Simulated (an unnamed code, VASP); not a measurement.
**BiTeI: VASP beside the unnamed code**

Aim: how closely do two programs agree when they are given the same cell, functional and k mesh? The cell is taken from a series of runs on this material, whose earlier steps may have relaxed, scaled, displaced or heated it; both programs get it as it stands.

Program: the unnamed code. Level of theory: plane waves, with VASP 6.6.1 beside it; single point at LDA. Results are calculated unless marked as measured.

## (1) The starting structure

It takes space group P3m1 (No. 156, trigonal). The conventional cell has a = 4.339 Å, b = 4.339 Å, c = 6.854 Å, α = 90.00°, β = 90.00°, γ = 120.00°. Bi has 3 Te at 2.98 Å and 3 I at 3.20 Å nearest. I has 3 Bi at 3.20 Å nearest. Nearest to Te lie 3 Bi at 2.98 Å. Farther neighbours and most contacts between anions are not listed.

As a file:

```xyz
3
Lattice="4.3391 0.0000 0.0000 -2.1696 3.7578 0.0000 0.0000 0.0000 6.8540" Properties=species:S:1:pos:R:3 pbc="T T T"
Bi    0.0000    0.0000    6.3148
I     0.0000    2.5052    1.4468
Te    2.1696    1.2526    4.7079
```

## (2) VASP: single point, LDA

A single point gives forces, pressure and levels at one fixed geometry, so differences don't come from the geometry; what else differs is listed under the comparison.

Lines of VASP's logs that name or quote its potential files are left out.

Input file INCAR:

```
SYSTEM = BiTeI
PREC = Accurate
ENCUT = 400
EDIFF = 1E-06
NELM = 100
ISMEAR = 0
SIGMA = 0.03
LREAL = .FALSE.
ALGO = Normal
GGA = PW92
NBANDS = 20
LORBIT = 11
LWAVE = .FALSE.
LCHARG = .FALSE.
KPAR = 2
ISIF = 2
```

Input file POSCAR:

```
BiTeI
1.0
    4.3391000738      0.0000000000      0.0000000000
   -2.1695500369      3.7577708935      0.0000000000
    0.0000000000      0.0000000000      6.8540000000
Bi I Te
1 1 1
Direct
    0.0000000000      0.0000000000      0.9213350900
    0.3333333333      0.6666666667      0.2110858600
    0.6666666667      0.3333333333      0.6868790400
```

Input file KPOINTS:

```
Automatic mesh
0
Gamma
6 6 4
0 0 0
```

Potentials, in the order of the species: Bi_d, I and Te (LDA family, release 64).

Launch:

```
$ mpirun -np 2 vasp_std
```

Numbers of over 12 decimals in the logs are rounded to 6 here.

What it wrote:

```text
[banner, memory and clock lines left out]
running    2 mpi-ranks, on    1 nodes
 distrk:  each k-point on    1 cores,    2 groups
 distr:  one band on    1 cores,    1 groups

 POSCAR found type information on POSCAR BiI Te
 POSCAR found :  3 types and       3 ions
|                                                                             |
|               ----> ADVICE to this user running VASP <----                  |
|                                                                             |
|     You enforced a specific xc type in the INCAR file but a different       |
|     [... a line on the potential file left out ...]
|     I HOPE YOU KNOW WHAT YOU ARE DOING!                                     |
|                                                                             |

 LDA part: xc-table for (Slater(with rela. corr.)+PW92), standard interpolation
 POSCAR, INCAR and KPOINTS ok, starting setup
 FFT: planning ... GRIDC
 FFT: planning ... GRID_SOFT
 FFT: planning ... GRID
 WAVECAR not read
 entering main loop
       N       E                     dE             d eps       ncg     rms          rms(c)
DAV:   1     0.194124188414E+03    0.19412E+03   -0.10284E+04   976   0.111E+03
DAV:   2     0.539538277733E+01   -0.18873E+03   -0.18217E+03  1112   0.281E+02
DAV:   3    -0.110128881057E+02   -0.16408E+02   -0.16276E+02  1204   0.938E+01
DAV:   4    -0.114981643169E+02   -0.48528E+00   -0.48500E+00  1264   0.184E+01
DAV:   5    -0.115094244839E+02   -0.11260E-01   -0.11260E-01  1332   0.244E+00    0.537E+00
DAV:   6    -0.113235982512E+02    0.18583E+00   -0.57173E-01  1324   0.439E+00    0.385E+00
DAV:   7    -0.113143630900E+02    0.92352E-02   -0.12516E-01  1124   0.162E+00    0.127E+00
DAV:   8    -0.113131311891E+02    0.12319E-02   -0.11990E-02  1100   0.768E-01    0.369E-01
DAV:   9    -0.113130096689E+02    0.12152E-03   -0.13938E-03  1116   0.229E-01    0.121E-01
DAV:  10    -0.113130103449E+02   -0.67592E-06   -0.13650E-04  1156   0.629E-02    0.320E-02
DAV:  11    -0.113130126116E+02   -0.22667E-05   -0.15506E-05  1456   0.226E-02    0.158E-02
DAV:  12    -0.113130128167E+02   -0.20509E-06   -0.65113E-07   668   0.506E-03
   1 F= -.11313013E+02 E0= -.11313013E+02  d E =-.120594E-25
```

Hardware: 2 MPI ranks of AMD EPYC 7R43 (Zen 3), shared host.

From OUTCAR (step 2):

```text
ion  position               nearest neighbor table
   1  0.000  0.000  0.921-   3 2.98   3 2.98   3 2.98   2 3.20   2 3.20   2 3.20
   2  0.333  0.667  0.211-   1 3.20   1 3.20   1 3.20
   3  0.667  0.333  0.687-   1 2.98   1 2.98   1 2.98

  LATTYP: Found a hexagonal cell.
 ALAT       =     4.3391000738
 C/A-ratio  =     1.5795902107

 Subroutine GETGRP returns: Found  6 space group operations
 (whereof  6 operations were pure point group operations)

The static configuration has the point symmetry C_3v.

 Found     24 irreducible k-points:

   k-points           NKPTS =     24   k-points in BZ     NKDIM =     24   number of bands    NBANDS=     20

   dimension x,y,z NGX =    28 NGY =   28 NGZ =   48
   dimension x,y,z NGXF=    56 NGYF=   56 NGZF=   96

   ENCUT  =  400.0 eV  29.40 Ry    5.42 a.u.   7.08  7.08 11.18*2*pi/ulx,y,z

   NELECT =      28.0000    total number of electrons

 k-points in reciprocal lattice and weights: Automatic mesh
   0.00000000  0.00000000  0.00000000       0.007
   0.16666667 -0.00000000  0.00000000       0.042
   0.33333333  0.00000000  0.00000000       0.042
   0.50000000 -0.00000000  0.00000000       0.021
   0.16666667  0.16666667  0.00000000       0.042
   0.33333333  0.16666667  0.00000000       0.083
   0.33333333  0.33333333  0.00000000       0.014
   0.00000000  0.00000000  0.25000000       0.014
   0.16666667 -0.00000000  0.25000000       0.042
[...]
0.33333333  0.16666667  0.50000000       0.083
   0.33333333  0.33333333  0.50000000       0.014

 average (electrostatic) potential at core
       1-106.5258       2 -91.6822       3 -90.1906

 E-fermi :   4.4547

 k-point     1 :       0.0000    0.0000    0.0000
  band No.  band energies     occupation
    ...
     10       2.7943      2.00000
     11       2.7943      2.00000
     12       3.3843      2.00000
     13       3.3843      2.00000
     14       3.6740      2.00000
     15       5.6389      0.00000
     16       6.4262      0.00000
     17       6.4262      0.00000
     18      10.1840      0.00000
     19      10.6490      0.00000
    ...

 k-point     2 :       0.1667   -0.0000    0.0000
  band No.  band energies     occupation
    ...
     10       2.1323      2.00000
     11       2.2449      2.00000
     12       3.5292      2.00000
     13       3.5341      2.00000
     14       4.1203      2.00000
     15       5.9078      0.00000
     16       6.6813      0.00000
     17       6.7271      0.00000
     18       9.7475      0.00000
     19      10.6720      0.00000
    ...

 k-point     3 :       0.3333    0.0000    0.0000
  band No.  band energies     occupation
    ...
     10       1.2101      2.00000
     11       1.6094      2.00000
     12       2.8615      2.00000
     13       3.4638      2.00000
     14       3.8267      2.00000
     15       6.0491      0.00000
     16       7.0800      0.00000
     17       7.9336      0.00000
     18       8.8810      0.00000
     19      11.2432      0.00000
    ...

  Total        0.4189850      0.4189850      0.8784158      0.0000000     -0.0000000      0.0000000
  in kB        6.0066876      6.0066876     12.5932156      0.0000000     -0.0000000      0.0000000
  external PRESSURE =       8.2021969 kB  Pullay stress =       0.0000000 kB

  energy-cutoff  :      400.00
  volume of cell :      111.76
      direct lattice vectors                 reciprocal lattice vectors
     4.339100074  0.000000000  0.000000000     0.230462534  0.133057606  0.000000000
    -2.169550037  3.757770894  0.000000000     0.000000000  0.266115213  0.000000000
     0.000000000  0.000000000  6.854000000     0.000000000  0.000000000  0.145900204

 POSITION                                       TOTAL-FORCE (eV/Angst)
 -----------------------------------------------------------------------------------
      0.00000      0.00000      6.31483        -0.000000      0.000000      0.243501
     -0.00000      2.50518      1.44678         0.000000      0.000000      0.341101
      2.16955      1.25259      4.70787         0.000000     -0.000000     -0.584601
 -----------------------------------------------------------------------------------
    total drift:                               -0.000000      0.000000     -0.000274

  FREE ENERGIE OF THE ION-ELECTRON SYSTEM (eV)
  ---------------------------------------------------
  free  energy   TOTEN  =       -11.3130128167 eV

  energy  without entropy=      -11.3130128167  energy(sigma->0) =      -11.31301282

 total charge
# of ion       s       p       d       tot
------------------------------------------
    1        1.620   1.137   9.958  12.714
    2        1.525   2.748   0.017   4.290
    3        1.402   1.962   0.025   3.389
--------------------------------------------------
tot          4.547   5.848   9.999  20.394

[... 3 further parts left out ...]
```

The run ends at a pressure of 0.82 GPa, with forces up to 0.58 eV/Å.

## (3) the unnamed code: single point, LDA

The unnamed code runs on its default PAW (the set named soft_2) files.

The same cell, functional (in two slightly different forms), mesh and smearing now go to the unnamed code, which takes its cutoff from its data sets.

Input file input.yaml:

```yaml
crystal:
  lattice:
    - [4.3391000738, 0.0, 0.0]
    - [-2.1695500369, 3.7577708935, 0.0]
    - [0.0, 0.0, 6.854]
  atoms:
    - { symbol: Bi, position: [0.0, 0.0, 0.92133509] }
    - { symbol: I, position: [0.3333333333, 0.6666666667, 0.21108586] }
    - { symbol: Te, position: [0.6666666667, 0.3333333333, 0.68687904] }
hamiltonian:
  xc: lda
  pseudopotentials: { kind: paw }
kpoints:
  mp_grid: { grid: [6, 6, 4] }
  band_path:
    path:
      - [0.0, 0.0, 0.0]
      - [0.16667, 0.0, 0.0]
      - [0.33333, 0.0, 0.0]
      - [0.5, 0.0, 0.0]
      - [0.46296, 0.07407, 0.0]
      - [0.40741, 0.18519, 0.0]
      - [0.35185, 0.2963, 0.0]
      - [0.2963, 0.2963, 0.0]
      - [0.18519, 0.18519, 0.0]
      - [0.07407, 0.07407, 0.0]
      - [0.0, 0.0, 0.0]
      - [0.0, 0.0, 0.16667]
      - [0.0, 0.0, 0.33333]
      - [0.0, 0.0, 0.5]
      - [0.11111, 0.0, 0.5]
      - [0.33333, 0.0, 0.5]
      - [0.5, 0.0, 0.5]
      - [0.46296, 0.07407, 0.5]
      - [0.40741, 0.18519, 0.5]
      - [0.35185, 0.2963, 0.5]
      - [0.2963, 0.2963, 0.5]
      - [0.18519, 0.18519, 0.5]
      - [0.07407, 0.07407, 0.5]
      - [0.03704, 0.03704, 0.5]
      - [0.5, 0.0, 0.5]
      - [0.5, 0.0, 0.33333]
      - [0.5, 0.0, 0.16667]
      - [0.5, 0.0, 0.0]
      - [0.33333, 0.33333, 0.11111]
      - [0.33333, 0.33333, 0.27778]
      - [0.33333, 0.33333, 0.5]
    npoints: 1
scf:
  occupations: { method: gaussian, width: 0.03 }
  n_extra_bands: 7
output:
  forces: true
  stress: true
  eigenvalues: true
```

Launch:

```
$ dft run input.yaml --threads 2 --pin off --max-ram 4608MiB --backend cpu --events-out ev --progress --plain --runs-dir out
```

What it wrote:

```text
scf.n_extra_bands = 7 over 24 filled bands (N_el = 48.0): the run solves 31 bands
Engine: dft, x86_64-unknown-linux-gnu
Pseudopotentials: kind: paw
Pseudopotential: Bi, paw, valence charge 15, recommended cutoff 420 eV (normal), Bi.paw
Pseudopotential: I, paw, valence charge 17, recommended cutoff 420 eV (normal), I.paw
Pseudopotential: Te, paw, valence charge 16, recommended cutoff 420 eV (normal), Te.paw
Functional definition: SPW92
  exchange = slater_x
  correlation = pw_c
Crystal: 3 atoms, lattice volume = 111.757 Å³
Basis set: ecut = 420 eV, 2213 PW (Γ)
Bands: 31, of which v1, the nominal top of the filled ones, is band 24 counted from 1 (23 counted from 0)
Symmetry: 6 space group operations
Space group: P3m1 (ITA 156), of the structure as read, at distance tolerance 4.8e-5 Å
k-points: 24 of 144 (time reversal used)
Non-local potential: Bi, projectors of the file, l = 0: 2, l = 1: 2, l = 2: 2, l = 3: 2
Non-local potential: I, projectors of the file, l = 0: 2, l = 1: 2, l = 2: 2, l = 3: 2
Non-local potential: Te, projectors of the file, l = 0: 2, l = 1: 2, l = 2: 2, l = 3: 2
PAW form: soft (Blöchl's): semilocal exchange-correlation on the pseudo side does not see the compensation charge
PAW frozen core: Bi, regenerated for the run's functional, and the local potential with it (the file was generated under x = pbe(κ = 0.804, μ = 0.219515), c = pbe(β = 0.066725))
PAW frozen core: I, regenerated for the run's functional, and the local potential with it (the file was generated under x = pbe(κ = 0.804, μ = 0.219515), c = pbe(β = 0.066725))
PAW frozen core: Te, regenerated for the run's functional, and the local potential with it (the file was generated under x = pbe(κ = 0.804, μ = 0.219515), c = pbe(β = 0.066725))
PAW one-centre angular grid: Bi, 590 points (default); XC on 64 Gauss nodes
PAW one-centre angular grid: I, 590 points (default); XC on 64 Gauss nodes
PAW one-centre angular grid: Te, 590 points (default); XC on 64 Gauss nodes
Initial density: superposition of atomic densities (neutral atoms: chi_scale 0, normalization atom), corrected by the library's trained network
Initial wavefunctions: pseudopotential atomic-orbital guess
Functional: x = slater, c = lda
SCF iter   1: F=—  HF=-26269.868212 eV  |F-HF|=—  |Δ(HF+E_count)|=         —  Δρ=4.00e-3  dr2=1.11e-2  ethr=1.77e-3  ⟨swp⟩=8.9  Hψ=4032  notcnv=0
preconditioner: auto → Resta (q_TF=auto, 2.370 Å⁻¹)  ε∞=3.1  [insulator: Δε(μ)=1.099 eV  Ē_g=10.186 eV  σ=0.030 eV  W_gap=1.00  n_scr=22 (ndim 8)  ℏωp=14.9 eV  f_vac=0.069  D(μ)=0.00/eV (n_scr^D=0)  ε∞_Penn≈3.1]
SCF iter   2: F=—  HF=-26269.864551 eV  |F-HF|=—  |Δ(HF+E_count)|=   3.66e-3  Δρ=2.13e-3  dr2=2.38e-3  ethr=2.31e-5  ⟨swp⟩=2.2  Hψ=1481  notcnv=0  defer=54
SCF iter   3: F=—  HF=-26269.864297 eV  |F-HF|=—  |Δ(HF+E_count)|=   2.53e-4  Δρ=4.47e-4  dr2=3.91e-4  ethr=4.96e-6  ⟨swp⟩=2.7  Hψ=1276  notcnv=0  defer=54
SCF iter   4: F=—  HF=-26269.864236 eV  |F-HF|=—  |Δ(HF+E_count)|=   6.16e-5  Δρ=1.49e-4  dr2=3.01e-5  ethr=8.14e-7  ⟨swp⟩=2.5  Hψ=1043  notcnv=0  defer=54
SCF iter   5: F=—  HF=-26269.864236 eV  |F-HF|=—  |Δ(HF+E_count)|=   2.33e-7  Δρ=4.16e-5  dr2=2.51e-6  ethr=6.27e-8  ⟨swp⟩=2.0  Hψ=1141  notcnv=0  defer=54
SCF iter   6: F=—  HF=-26269.864236 eV  |F-HF|=—  |Δ(HF+E_count)|=   2.24e-7  Δρ=1.24e-5  dr2=2.65e-7  ethr=5.22e-9  ⟨swp⟩=2.0  Hψ=1141  notcnv=0  defer=54
SCF iter   7: F=-26269.864236 eV  HF=-26269.864236 eV  |F-HF|=1.24e-8  |Δ(HF+E_count)|=   1.50e-7  Δρ=3.21e-6  dr2=4.05e-8  ethr=2.08e-10  ⟨swp⟩=11.1  Hψ=3716  notcnv=0
SCF 1 converged in 7 iterations: F = -26269.864236 eV  dr2 = 4.05e-8
  greatest PAW one-centre occupation: 1.000 electrons in one spin orbital (limit 2), on the I atom at site 1 (counted from 0), in its partial waves of l = 2
NSCF: frozen V_eff on 31 k-points
SCF converged after 7 iterations
Free energy (F): -26269.864236 eV
Harris-Foulkes:  -26269.864236 eV  (|F-HF|=1.24e-8)
Internal energy: -26269.864236 eV  (E = F + TS)
E sigma→0 (E₀):  -26269.864236 eV
Fermi energy:    7.474569 eV
--- Per-component energies (eV) ---
  E_band       = -785.059314
  E_kinetic    = 675.047564
  E_local      = -5144.350290  (includes V_loc(G=0)·N_el)
  E_nonlocal   = 174.469337
  E_hartree    = 2489.631116
  E_xc         = -402.947746
  E_vxc        = -379.657649  (∫ρ·V_xc dr)
  E_paw        = -19521.689532  (= ΣΔE_a)
  E_vpaw       = -1089.833587  (= ΣTr[D̂ρ^β])
  E_aug_tail   = -0.000661  (compensation charges beyond the density's cutoff)
  E_ewald      = -4541.479015
  E_core_change = 1.454991  (= ΣΔE_core)
  E_smearing   = -0.000000  (= −TS)
  E_closure    = 0.000000  (closes the sum)
  Σ components = -26269.864236   (vs F -26269.864236, Δ=0.00e0)
--- Forces (eV/Å), atoms counted from 1 ---
  atom   1  Bi     0.00000000    -0.00000000     0.21869080
  atom   2  I      0.00000000    -0.00000000     0.32961968
  atom   3  Te    -0.00000000     0.00000000    -0.54844125
  max |Σ_I F_I| component: 1.31e-4 eV/Å
--- Stress (GPa, compression-positive) ---
        0.507505       0.000000      -0.000000
        0.000000       0.507505       0.000000
       -0.000000      -0.000000       1.167388
  P = ⅓ Tr σ = 0.7275 GPa (7.275 kbar)
--- Band table (eV; the first three rows and the last of 24) ---
  k-point 0: bands = [... 20 lower, 5.4841, 6.0742, 6.0742, 6.3420, 8.3353, 9.1128, 9.1128, 12.8664, ... 3 higher]
  k-point 1: bands = [... 20 lower, 5.4449, 6.1594, 6.1594, 6.6072, 8.1911, 8.9898, 8.9898, 12.8870, ... 3 higher]
  k-point 2: bands = [... 20 lower, 5.4126, 6.2410, 6.2410, 6.8335, 8.0365, 8.8681, 8.8681, 12.6632, ... 3 higher]
  k-point 23: bands = [... 20 lower, 3.2611, 5.9321, 6.2015, 6.6161, 9.2744, 9.7276, 10.1872, 13.4936, ... 3 higher]
```

Elapsed: 5.6 s, on 2 threads of Intel Xeon Platinum 8375C at 2.90GHz (Ice Lake), shared host; peak memory 0.44 GiB.

The column dr2 measures how far the density is from self-consistency, as an energy; F and HF (Harris–Foulkes) agree once it is small.

## (4) Comparison

Known differences besides the potentials themselves: the data sets hold 48 valence electrons in the unnamed code (default PAW (the set named soft_2) files) and 28 in VASP; the cutoff is 420 eV in the unnamed code and 400 eV in VASP; VASP's log shows a relativistic correction to its local exchange, the unnamed code's none. Total energies have different zeros and are not compared.

Both answers:

| quantity | unnamed code | VASP | difference |
| --- | --- | --- | --- |
| pressure (GPa) | 0.73 | 0.82 | -0.09 |
| gap on the k mesh (eV) | 1.125 | 1.122 | +0.003 |

Forces (eV/Å; atoms numbered as in POSCAR):

| atom | unnamed code x, y, z | VASP x, y, z |
| --- | --- | --- |
| Bi1 | 0.000, 0.000, 0.219 | 0.000, 0.000, 0.244 |
| I2 | 0.000, 0.000, 0.330 | 0.000, 0.000, 0.341 |
| Te3 | 0.000, 0.000, -0.548 | 0.000, 0.000, -0.585 |

The forces differ by 15 meV/Å r.m.s., which is 6.3 % of the r.m.s. force of 0.24 eV/Å (both taken over all components). A gap on the mesh is an upper bound, since the band edges may lie between its points; neither run holds spin-orbit coupling, which can move the band edges of a compound of Bi. The unnamed code's pressure holds a Pulay correction of 0.03 GPa; VASP's holds none.

## (5) What the set-up changes

Further runs change the set-up of one program: the unnamed code's method, potentials or start, or VASP's data sets, cutoff or form of LDA. The table gives the unnamed code less VASP for each quantity, since a change that brings one quantity closer may part another.

| run | r.m.s. force difference (meV/Å) | pressure (GPa) | gap on the k mesh (eV) |
| --- | --- | --- | --- |
| as above | 15 | -0.093 | 0.0031 |
| VASP with the data sets Bi_d_GW, I_GW and Te_GW, a cutoff of 520 eV and GGA = CA, the Perdew-Zunger form of LDA | 11 | -0.024 | 0.0052 |

## (6) Results

| Quantity | Value |
| --- | --- |
| r.m.s. force difference (single point, LDA) | 6.3 % of the r.m.s. force |

The r.m.s. force difference is 6.3 % of the r.m.s. force (single point, LDA), beyond the 3 % picked in this series as the mark of a large difference. Single point, LDA, VASP with the data sets Bi_d_GW, I_GW and Te_GW, a cutoff of 520 eV and GGA = CA, the Perdew-Zunger form of LDA: r.m.s. force difference goes from 15 to 11 meV/Å; the difference in pressure goes from -0.093 to -0.024 GPa; the difference in gap on the k mesh goes from 0.0031 to 0.0052 eV. Such differences can come from data sets, numerical settings and the points named under the comparisons, not from the functional's error against experiment.

[Lines on the potential files, build, host, timing and source positions are cut from VASP's logs without a mark.]

[Logs are printed without paths, hosts, clocks, repeated set-up lines and the standing remarks that a program may print on its own settings, such as how far it seeks lower states.]

[Hosts, paths, dates, database ids (printed as entryN), source tags and the programs' standing remarks are cut or masked in the printed files.]
